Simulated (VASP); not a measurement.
# Y2ScGa2Ag: convergence with the SCF solver

Aim: find what the SCF solver change for Y2ScGa2Ag, and what they cost. The atoms are off their equilibrium sites, so that forces can be compared too. The series runs use r2SCAN, on a cell relaxed with PBE. The SCF solver tried: ALGO = Normal; ALGO = Fast; ALGO = VeryFast; ALGO = All; ALGO = Damped; AMIX = 0.1, BMIX = 0.01; AMIX = 0.8; IMIX = 1, AMIX = 0.2. The cell is invented: it takes the structure of a Materials Project entry for Y2Ga3Ag (space group 156 there), with some of its atoms replaced by other elements, volume scaled by an estimate. It may not be a known or stable phase.

Calculated with VASP 6.6.1; PBE; plane waves and PAW (Ag, Y_sv, Ga_d, Sc_sv), in the first sound run; inputs show where later runs differ.

### Step 1. The structure

Before any relaxation, the start is as follows. It takes space group P3m1 (No. 156, trigonal). Conventional cell: a = 4.544 Å, b = 4.544 Å, c = 7.406 Å, α = 90.00°, β = 90.00°, γ = 120.00°. Ag has 3 Ga at 2.66 Å and 6 Y at 3.05 to 3.31 Å and 1 Sc at 3.14 Å nearest. Y has 3 Ag at 3.05 Å and 3 Sc at 3.07 Å and 3 Ga at 3.30 Å nearest. Nearest to Y lie 6 Ga at 3.05 Å and 3 Ag at 3.31 Å. Nearest to Ga lie 3 Ag at 2.66 Å and 6 Y at 3.05 to 3.30 Å and 1 Ga at 3.12 Å. Ga has 3 Sc at 2.71 Å and 3 Y at 3.05 Å nearest. Nearest to Sc lie 3 Ga at 2.71 Å and 3 Y at 3.07 Å. It derives from Y2Ga3Ag. it takes the structure of a Materials Project entry for Y2Ga3Ag (space group 156 there), with some of its atoms replaced by other elements, volume scaled by an estimate. Farther neighbours are not listed.

### Step 2. Relaxation of the start cell

Properties are meant for the cell that this level of theory prefers, so cell and atoms are relaxed first (ISIF = 3) until forces and stress are small; EDIFFG sets the threshold. PBE, the usual starting point, adds the gradient of the density.

Input file INCAR:

```
SYSTEM = Y2ScGa2Ag
PREC = Accurate
ENCUT = 400
EDIFF = 1E-06
NELM = 100
ISMEAR = -1
SIGMA = 0.05
LREAL = .FALSE.
ALGO = Normal
GGA = PE
LORBIT = 11
LWAVE = .FALSE.
LCHARG = .FALSE.
KPAR = 2
IBRION = 2
NSW = 60
ISIF = 3
EDIFFG = -0.01
```

Input file POSCAR:

```
Y2ScGa2Ag
1.0
    4.5435390000      0.0000000000      0.0000000000
   -2.2717700000      3.9348200000      0.0000000000
    0.0000000000      0.0000000000      7.4060620000
Ag Y Ga Sc
1 2 2 1
Direct
    0.0000000000      0.0000000000      0.0305873600
    0.6666666700      0.3333333300      0.2399282200
    0.6666666700      0.3333333300      0.7581129400
    0.3333333300      0.6666666700      0.9693877900
    0.3333333300      0.6666666700      0.5475326100
    0.0000000000      0.0000000000      0.4544500700
```

Input file KPOINTS:

```
Automatic mesh
0
Gamma
6 6 3
0 0 0
```

The projector-augmented-wave data sets are Ag, Y_sv, Ga_d and Sc_sv (PBE family, release 64).

Started as:

```
> mpirun -np 2 vasp_std
```

The log of the run:

```text
[banner, memory and clock lines left out]
running    2 mpi-ranks, on    1 nodes
 distrk:  each k-point on    1 cores,    2 groups
 distr:  one band on    1 cores,    1 groups

 POSCAR found type information on POSCAR AgY GaSc
 POSCAR found :  4 types and       6 ions
 LDA part: xc-table for (Slater+PW92), standard interpolation
 POSCAR, INCAR and KPOINTS ok, starting setup
 FFT: planning ... GRIDC
 FFT: planning ... GRID_SOFT
 FFT: planning ... GRID
 WAVECAR not read
 entering main loop
       N       E                     dE             d eps       ncg     rms          rms(c)
DAV:   1     0.774652775055E+03    0.77465E+03   -0.28099E+04  1436   0.192E+03
DAV:   2     0.672055588650E+02   -0.70745E+03   -0.69571E+03  1516   0.598E+02
DAV:   3    -0.240262236860E+02   -0.91232E+02   -0.88978E+02  1832   0.184E+02
DAV:   4    -0.322825247814E+02   -0.82563E+01   -0.81226E+01  2504   0.474E+01
DAV:   5    -0.326993216905E+02   -0.41680E+00   -0.41548E+00  2064   0.885E+00    0.410E+01
DAV:   6    -0.301840960271E+02    0.25152E+01   -0.12259E+01  2008   0.203E+01    0.240E+01
DAV:   7    -0.299731856362E+02    0.21091E+00   -0.39103E+00  2216   0.114E+01    0.104E+01
DAV:   8    -0.299108225802E+02    0.62363E-01   -0.12609E+00  2264   0.582E+00    0.225E+00
DAV:   9    -0.298875909386E+02    0.23232E-01   -0.42081E-01  2024   0.329E+00    0.952E-01
DAV:  10    -0.298753026324E+02    0.12288E-01   -0.81058E-02  2192   0.153E+00    0.701E-01
DAV:  11    -0.298746771361E+02    0.62550E-03   -0.58651E-03  1888   0.389E-01    0.153E-01
DAV:  12    -0.298746374836E+02    0.39653E-04   -0.13127E-03  2264   0.183E-01    0.166E-01
DAV:  13    -0.298746233689E+02    0.14115E-04   -0.34619E-04  2168   0.106E-01    0.426E-02
DAV:  14    -0.298746211944E+02    0.21744E-05   -0.27738E-05  2112   0.264E-02    0.212E-02
DAV:  15    -0.298746205905E+02    0.60396E-06   -0.41706E-06  1592   0.110E-02
   1 F= -.29874621E+02 E0= -.29861420E+02  d E =-.298746E+02
 curvature:   0.00 expect dE= 0.000E+00 dE for cont linesearch  0.000E+00
 trial: gam= 0.00000 g(F)=  0.697E-01 g(S)=  0.192E+00 ort = 0.000E+00 (trialstep = 0.100E+01)
 search vector abs. value=  0.262E+00
 bond charge predicted
       N       E                     dE             d eps       ncg     rms          rms(c)
DAV:   1    -0.318071594528E+02   -0.19325E+01   -0.55150E+01  1774   0.717E+01    0.105E+01
DAV:   2    -0.305361786583E+02    0.12710E+01   -0.99725E+00  2158   0.253E+01    0.490E+00
DAV:   3    -0.301578019936E+02    0.37838E+00   -0.16857E+00  2152   0.671E+00    0.292E+00
DAV:   4    -0.300348383963E+02    0.12296E+00   -0.59501E-01  2464   0.423E+00    0.146E+00
DAV:   5    -0.300232698961E+02    0.11569E-01   -0.13426E-01  2480   0.155E+00    0.126E+00
DAV:   6    -0.300247403429E+02   -0.14704E-02   -0.25070E-02  2208   0.745E-01    0.311E-01
DAV:   7    -0.300246883626E+02    0.51980E-04   -0.60957E-03  2600   0.325E-01    0.192E-01
DAV:   8    -0.300246991196E+02   -0.10757E-04   -0.62963E-04  1848   0.121E-01    0.108E-01
DAV:   9    -0.300246998375E+02   -0.71797E-06   -0.20448E-04  2032   0.931E-02    0.260E-02
DAV:  10    -0.300246955567E+02    0.42808E-05   -0.24800E-05  2296   0.257E-02    0.137E-02
DAV:  11    -0.300246966626E+02   -0.11059E-05   -0.12319E-06  1112   0.661E-03    0.736E-03
DAV:  12    -0.300246966016E+02    0.60969E-07   -0.31195E-07   864   0.462E-03
   2 F= -.30024697E+02 E0= -.30013583E+02  d E =-.150076E+00
[... from here on, the cycles between the ionic steps are left out ...]
   3 F= -.30029024E+02 E0= -.30017994E+02  d E =-.154404E+00
   4 F= -.30118793E+02 E0= -.30108336E+02  d E =-.897688E-01
   5 F= -.30144997E+02 E0= -.30134287E+02  d E =-.115973E+00
   6 F= -.30169277E+02 E0= -.30158953E+02  d E =-.242803E-01
   7 F= -.30191967E+02 E0= -.30182168E+02  d E =-.469695E-01
   8 F= -.30206644E+02 E0= -.30196872E+02  d E =-.146772E-01
   9 F= -.30214990E+02 E0= -.30205115E+02  d E =-.230237E-01
  10 F= -.30226260E+02 E0= -.30216607E+02  d E =-.112699E-01
  11 F= -.30238946E+02 E0= -.30229593E+02  d E =-.239560E-01
  12 F= -.30238950E+02 E0= -.30229596E+02  d E =-.239602E-01
  13 F= -.30239411E+02 E0= -.30230096E+02  d E =-.461046E-03
  14 F= -.30239422E+02 E0= -.30230111E+02  d E =-.471784E-03
  15 F= -.30239813E+02 E0= -.30230484E+02  d E =-.391265E-03
  16 F= -.30240028E+02 E0= -.30230680E+02  d E =-.606096E-03
  17 F= -.30240156E+02 E0= -.30230771E+02  d E =-.733746E-03
  18 F= -.30240152E+02 E0= -.30230778E+02  d E =-.729805E-03
  19 F= -.30240161E+02 E0= -.30230783E+02  d E =-.738807E-03
  20 F= -.30240406E+02 E0= -.30231023E+02  d E =-.244666E-03
  21 F= -.30240622E+02 E0= -.30231239E+02  d E =-.461227E-03
  22 F= -.30240895E+02 E0= -.30231509E+02  d E =-.734377E-03
  23 F= -.30240971E+02 E0= -.30231585E+02  d E =-.756406E-04
  24 F= -.30241126E+02 E0= -.30231728E+02  d E =-.230276E-03
  25 F= -.30241355E+02 E0= -.30231932E+02  d E =-.459247E-03
  26 F= -.30241513E+02 E0= -.30232046E+02  d E =-.618043E-03
  27 F= -.30241490E+02 E0= -.30232035E+02  d E =-.594906E-03
  28 F= -.30241511E+02 E0= -.30232049E+02  d E =-.615725E-03
  29 F= -.30241684E+02 E0= -.30232213E+02  d E =-.173019E-03
  30 F= -.30242089E+02 E0= -.30232606E+02  d E =-.577944E-03
  31 F= -.30242360E+02 E0= -.30232865E+02  d E =-.849349E-03
  32 F= -.30242588E+02 E0= -.30233081E+02  d E =-.227594E-03
  33 F= -.30242738E+02 E0= -.30233217E+02  d E =-.377252E-03
  34 F= -.30242843E+02 E0= -.30233293E+02  d E =-.482596E-03
  35 F= -.30242911E+02 E0= -.30233376E+02  d E =-.677525E-04
  36 F= -.30242912E+02 E0= -.30233379E+02  d E =-.694059E-04
  37 F= -.30242989E+02 E0= -.30233468E+02  d E =-.766279E-04
  38 F= -.30243159E+02 E0= -.30233668E+02  d E =-.247002E-03
  39 F= -.30243239E+02 E0= -.30233807E+02  d E =-.326498E-03
  40 F= -.30243252E+02 E0= -.30233804E+02  d E =-.339769E-03
  41 F= -.30243323E+02 E0= -.30233860E+02  d E =-.707755E-04
 trial-energy change:   -0.000071  1 .order   -0.000070   -0.000083   -0.000057
 step:   3.6187(harm=  3.6187)  dis= 0.00549  next Energy=   -30.243383 (dE=-0.131E-03)
 bond charge predicted
       N       E                     dE             d eps       ncg     rms          rms(c)
DAV:   1    -0.302431598515E+02    0.16336E-03   -0.18578E-01  1498   0.185E+00    0.839E-02
DAV:   2    -0.302434163573E+02   -0.25651E-03   -0.36582E-03  1922   0.435E-01    0.506E-02
DAV:   3    -0.302434056565E+02    0.10701E-04   -0.14034E-04  2024   0.731E-02    0.250E-02
DAV:   4    -0.302433977206E+02    0.79359E-05   -0.34032E-05  2448   0.356E-02    0.109E-02
DAV:   5    -0.302433973881E+02    0.33248E-06   -0.50476E-06  1880   0.933E-03
  42 F= -.30243397E+02 E0= -.30233901E+02  d E =-.145155E-03
 curvature:  -3.21 expect dE=-0.257E-03 dE for cont linesearch -0.333E-06
 trial: gam= 1.06415 g(F)=  0.631E-05 g(S)=  0.736E-04 ort = 0.365E-05 (trialstep = 0.902E+00)
 search vector abs. value=  0.233E-03
 reached required accuracy - stopping structural energy minimisation
```

Elapsed: 12 min, on 2 MPI ranks of Intel Xeon 6975P-C (Granite Rapids), shared host; peak memory 0.5 GiB.

Lines that name or quote the potential files are left out of all logs, and their timing lines are given in words.

OUTCAR, selected parts (step 2):

```text
ion  position               nearest neighbor table
   1  0.000  0.000  0.031-   4 2.66   4 2.66   4 2.66   2 3.05   2 3.05   2 3.05   6 3.14   3 3.31
                             3 3.31   3 3.31
   2  0.667  0.333  0.240-   1 3.05   1 3.05   1 3.05   6 3.07   6 3.07   6 3.07   4 3.30   4 3.30
                             4 3.30   5 3.47   5 3.47   5 3.47   3 3.57   3 3.84
   3  0.667  0.333  0.758-   5 3.05   5 3.05   5 3.05   4 3.05   4 3.05   4 3.05   1 3.31   1 3.31
                             1 3.31   6 3.46   6 3.46   6 3.46   2 3.57   2 3.84
   4  0.333  0.667  0.969-   1 2.66   1 2.66   1 2.66   3 3.05   3 3.05   3 3.05   2 3.30   2 3.30
                             2 3.30
   5  0.333  0.667  0.548-   6 2.71   6 2.71   6 2.71   3 3.05   3 3.05   3 3.05   2 3.47   2 3.47
                             2 3.47
   6  0.000  0.000  0.454-   5 2.71   5 2.71   5 2.71   2 3.07   2 3.07   2 3.07   1 3.14   3 3.46
                             3 3.46   3 3.46

  LATTYP: Found a hexagonal cell.
 ALAT       =     4.5435390000
 C/A-ratio  =     1.6300205633

 Subroutine GETGRP returns: Found  6 space group operations
 (whereof  6 operations were pure point group operations)

The static configuration has the point symmetry C_3v.

 Found     17 irreducible k-points:

   k-points           NKPTS =     17   k-points in BZ     NKDIM =     17   number of bands    NBANDS=     42

   dimension x,y,z NGX =    30 NGY =   30 NGZ =   48
   dimension x,y,z NGXF=    60 NGYF=   60 NGZF=   96

   ENCUT  =  400.0 eV  29.40 Ry    5.42 a.u.   7.41  7.41 12.08*2*pi/ulx,y,z

   NELECT =      70.0000    total number of electrons

 k-points in reciprocal lattice and weights: Automatic mesh
   0.00000000  0.00000000  0.00000000       0.009
   0.16666667  0.00000000  0.00000000       0.056
   0.33333333  0.00000000  0.00000000       0.056
   0.50000000  0.00000000  0.00000000       0.028
   0.16666667  0.16666667  0.00000000       0.056
   0.33333333  0.16666667  0.00000000       0.111
   0.33333333  0.33333333  0.00000000       0.019
   0.00000000  0.00000000  0.33333333       0.019
   0.16666667  0.00000000  0.33333333       0.056
[...]
-0.16666667  0.50000000  0.33333333       0.111
   0.33333333  0.33333333  0.33333333       0.037

 average (electrostatic) potential at core
       1 -74.8426       2 -35.9489       3 -35.9347       4 -65.2837       5 -64.7970
       6 -46.3596

 E-fermi :   4.9188

 k-point     1 :       0.0000    0.0000    0.0000
  band No.  band energies     occupation
    ...
     31       3.3178      2.00000
     32       3.3178      2.00000
     33       4.6867      1.98089
     34       4.7566      1.92486
     35       4.7566      1.92486
     36       5.2596      0.00219
     37       5.2596      0.00219
     38       5.6300      0.00000
     39       6.7892      0.00000
     40       6.7892      0.00000
    ...

 k-point     2 :       0.1667    0.0000    0.0000
  band No.  band energies     occupation
    ...
     31       2.7735      2.00000
     32       3.4737      2.00000
     33       3.9018      2.00000
     34       4.5917      1.99712
     35       4.9327      0.86200
     36       5.1240      0.03244
     37       5.3579      0.00031
     38       6.1729      0.00000
     39       6.4580      0.00000
     40       6.4718      0.00000
    ...

 k-point     3 :       0.3333    0.0000    0.0000
  band No.  band energies     occupation
    ...
     32       3.1075      2.00000
     33       3.7160      2.00000
     34       4.3674      1.99997
     35       4.6810      1.98294
     36       4.8334      1.69309
     37       5.5739      0.00000
     38       6.1419      0.00000
     39       6.1776      0.00000
     40       6.4404      0.00000
     41       6.6180      0.00000
    ...

  Total       -0.0580781     -0.0580781     -0.0490798      0.0000000      0.0000000     -0.0000000
  in kB       -0.6898931     -0.6898930     -0.5830048      0.0000001      0.0000000     -0.0000000
  external PRESSURE =      -0.6542636 kB  Pullay stress =       0.0000000 kB

  energy-cutoff  :      400.00
  volume of cell :      134.88
      direct lattice vectors                 reciprocal lattice vectors
     4.710480214 -0.000000019  0.000000000     0.212292581  0.122567213 -0.000000000
    -2.355240642  4.079395322 -0.000000000     0.000000001  0.245134370 -0.000000000
     0.000000000  0.000000000  7.019078354    -0.000000000 -0.000000000  0.142468847

 POSITION                                       TOTAL-FORCE (eV/Angst)
 -----------------------------------------------------------------------------------
      0.00000      0.00000      0.00409        -0.000000     -0.000000     -0.002550
      2.35524      1.35980      1.67597         0.000000      0.000000      0.006728
      2.35524      1.35980      5.34492        -0.000000     -0.000000     -0.000363
     -0.00000      2.71960      7.00539         0.000000      0.000000      0.001787
     -0.00000      2.71960      3.51032         0.000000      0.000000      0.002677
      0.00000      0.00000      3.51654        -0.000000     -0.000000     -0.008279
 -----------------------------------------------------------------------------------
    total drift:                               -0.000019      0.000011     -0.000695

  FREE ENERGIE OF THE ION-ELECTRON SYSTEM (eV)
  ---------------------------------------------------
  free  energy   TOTEN  =       -30.2433973881 eV

  energy  without entropy=      -30.2244053203  energy(sigma->0) =      -30.23390135

 reached required accuracy - stopping structural energy minimisation

 total charge
# of ion       s       p       d       f       tot
--------------------------------------------------
    1        0.484   0.413   9.027   0.000   9.923
    2        2.208   6.307   0.942   0.019   9.476
    3        2.208   6.309   0.947   0.019   9.484
    4        0.930   0.707   9.939   0.000  11.577
    5        0.944   0.846   9.916   0.000  11.705
    6        2.266   6.131   1.050   0.000   9.446
--------------------------------------------------
tot          9.040  20.712  31.820   0.038  61.611

[... 3 further parts left out ...]
```

CONTCAR:

```
Y2ScGa2Ag
   1.00000000000000
     4.7104802142220654   -0.0000000194723340    0.0000000000000001
    -2.3552406423458434    4.0793953216554533   -0.0000000000000000
     0.0000000000000001    0.0000000000000000    7.0190783539979416
  Ag              Y               Ga              Sc
     1     2     2     1
Direct
     0.0000000000000000    0.0000000000000000    0.0005832354310810
     0.6666666699999979    0.3333333300000021    0.2387734898414338
     0.6666666699999979    0.3333333300000021    0.7614843017471119
     0.3333333300000021    0.6666666699999979    0.9980494786626660
     0.3333333300000021    0.6666666699999979    0.5001109859905993
     0.0000000000000000    0.0000000000000000    0.5009974983271032
```

The k-mesh is coarse for a metal. The run keeps the 6 symmetry operations of its start, so it cannot find a distortion of lower symmetry.

Step by step (22 of 42):

```
step  energy less that of the first step (eV)  largest force (eV/Å)  pressure (GPa)  volume (Å³)
   1                                   0.0000                0.8861            2.53       132.41
   3                                  -0.1544                0.7214           -1.88       140.51
   5                                  -0.2704                0.3765           -0.08       135.72
   7                                  -0.3173                0.3632            1.05       133.51
   9                                  -0.3404                0.3398           -0.73       136.69
  11                                  -0.3643                0.0648           -0.05       134.96
  13                                  -0.3648                0.0571            0.14       134.64
  15                                  -0.3652                0.0493            0.02       134.71
  17                                  -0.3655                0.0435           -0.15       134.98
  19                                  -0.3655                0.0361           -0.06       134.94
  21                                  -0.3660                0.0345            0.10       134.79
  22                                  -0.3663                0.0414            0.25       134.64
  24                                  -0.3665                0.0441            0.01       134.72
  26                                  -0.3669                0.0714           -0.24       135.04
  28                                  -0.3669                0.0682           -0.14       134.99
  30                                  -0.3675                0.0611           -0.04       134.88
  32                                  -0.3680                0.0438           -0.02       134.77
  34                                  -0.3682                0.0311           -0.14       134.96
  36                                  -0.3683                0.0374            0.01       134.83
  38                                  -0.3685                0.0225            0.01       134.83
  40                                  -0.3686                0.0252            0.01       134.82
  42                                  -0.3688                0.0083           -0.07       134.88
```

```
conventional cell, symmetrised  before  after  change
                         a (Å)   4.544  4.710  +3.7 %
                         b (Å)   4.544  4.710  +3.7 %
                         c (Å)   7.406  7.019  -5.2 %
              volume (Å³/atom)   22.07  22.48  +1.9 %
```

The atoms that moved most (Å, as changes of fractional coordinates times the final cell):

```
atom     dx     dy      dz  length
 Ga5  0.000  0.000  -0.333   0.333
 Sc6  0.000  0.000   0.327   0.327
 Ag1  0.000  0.000  -0.211   0.211
 Ga4  0.000  0.000   0.201   0.201
  Y3  0.000  0.000   0.024   0.024
  Y2  0.000  0.000  -0.008   0.008
```

Final coordinates:

```cif
data_structure
_symmetry_space_group_name_H-M 'P 1'
_symmetry_Int_Tables_number 1
_cell_length_a 4.7105
_cell_length_b 4.7105
_cell_length_c 7.0191
_cell_angle_alpha 90.000
_cell_angle_beta 90.000
_cell_angle_gamma 120.000
_cell_volume 134.88
loop_
_atom_site_label
_atom_site_type_symbol
_atom_site_fract_x
_atom_site_fract_y
_atom_site_fract_z
_atom_site_occupancy
Ag1 Ag 0.00000 0.00000 0.00058 1
Y2 Y 0.66667 0.33333 0.23877 1
Y3 Y 0.66667 0.33333 0.76148 1
Ga4 Ga 0.33333 0.66667 0.99805 1
Ga5 Ga 0.33333 0.66667 0.50011 1
Sc6 Sc 0.00000 0.00000 0.50100 1
```

This step gave:

```yaml
electrons: 70
bands: 42
irreducible_k_points: 17
symmetry_operations: 6
free_energy_toten: -30.24 eV
energy_at_zero_smearing: -30.23 eV
fermi_energy: 4.919 eV
pressure: -0.06543 GPa
metallic: yes
scf_cycles_over_all_ionic_steps: 289
```

It ends with a largest force of 0.008 eV/Å and a pressure of -0.07 GPa.

(Continued in part 2 of 3.)

[Lines on the potential files, build, host, timing and source positions are cut from VASP's logs without a mark.]

[Logs are printed without paths, hosts, clocks, repeated set-up lines and the standing remarks that a program may print on its own settings, such as how far it seeks lower states.]

[Hosts, paths, dates, database ids (printed as entryN), source tags and the programs' standing remarks are cut or masked in the printed files.]

[A measured line is paired with the nearest computed mode of its activity, which favours agreement.]

[In band tables of VASP the shares of atoms and orbitals are scaled to a sum of 1 inside the atoms' spheres.]
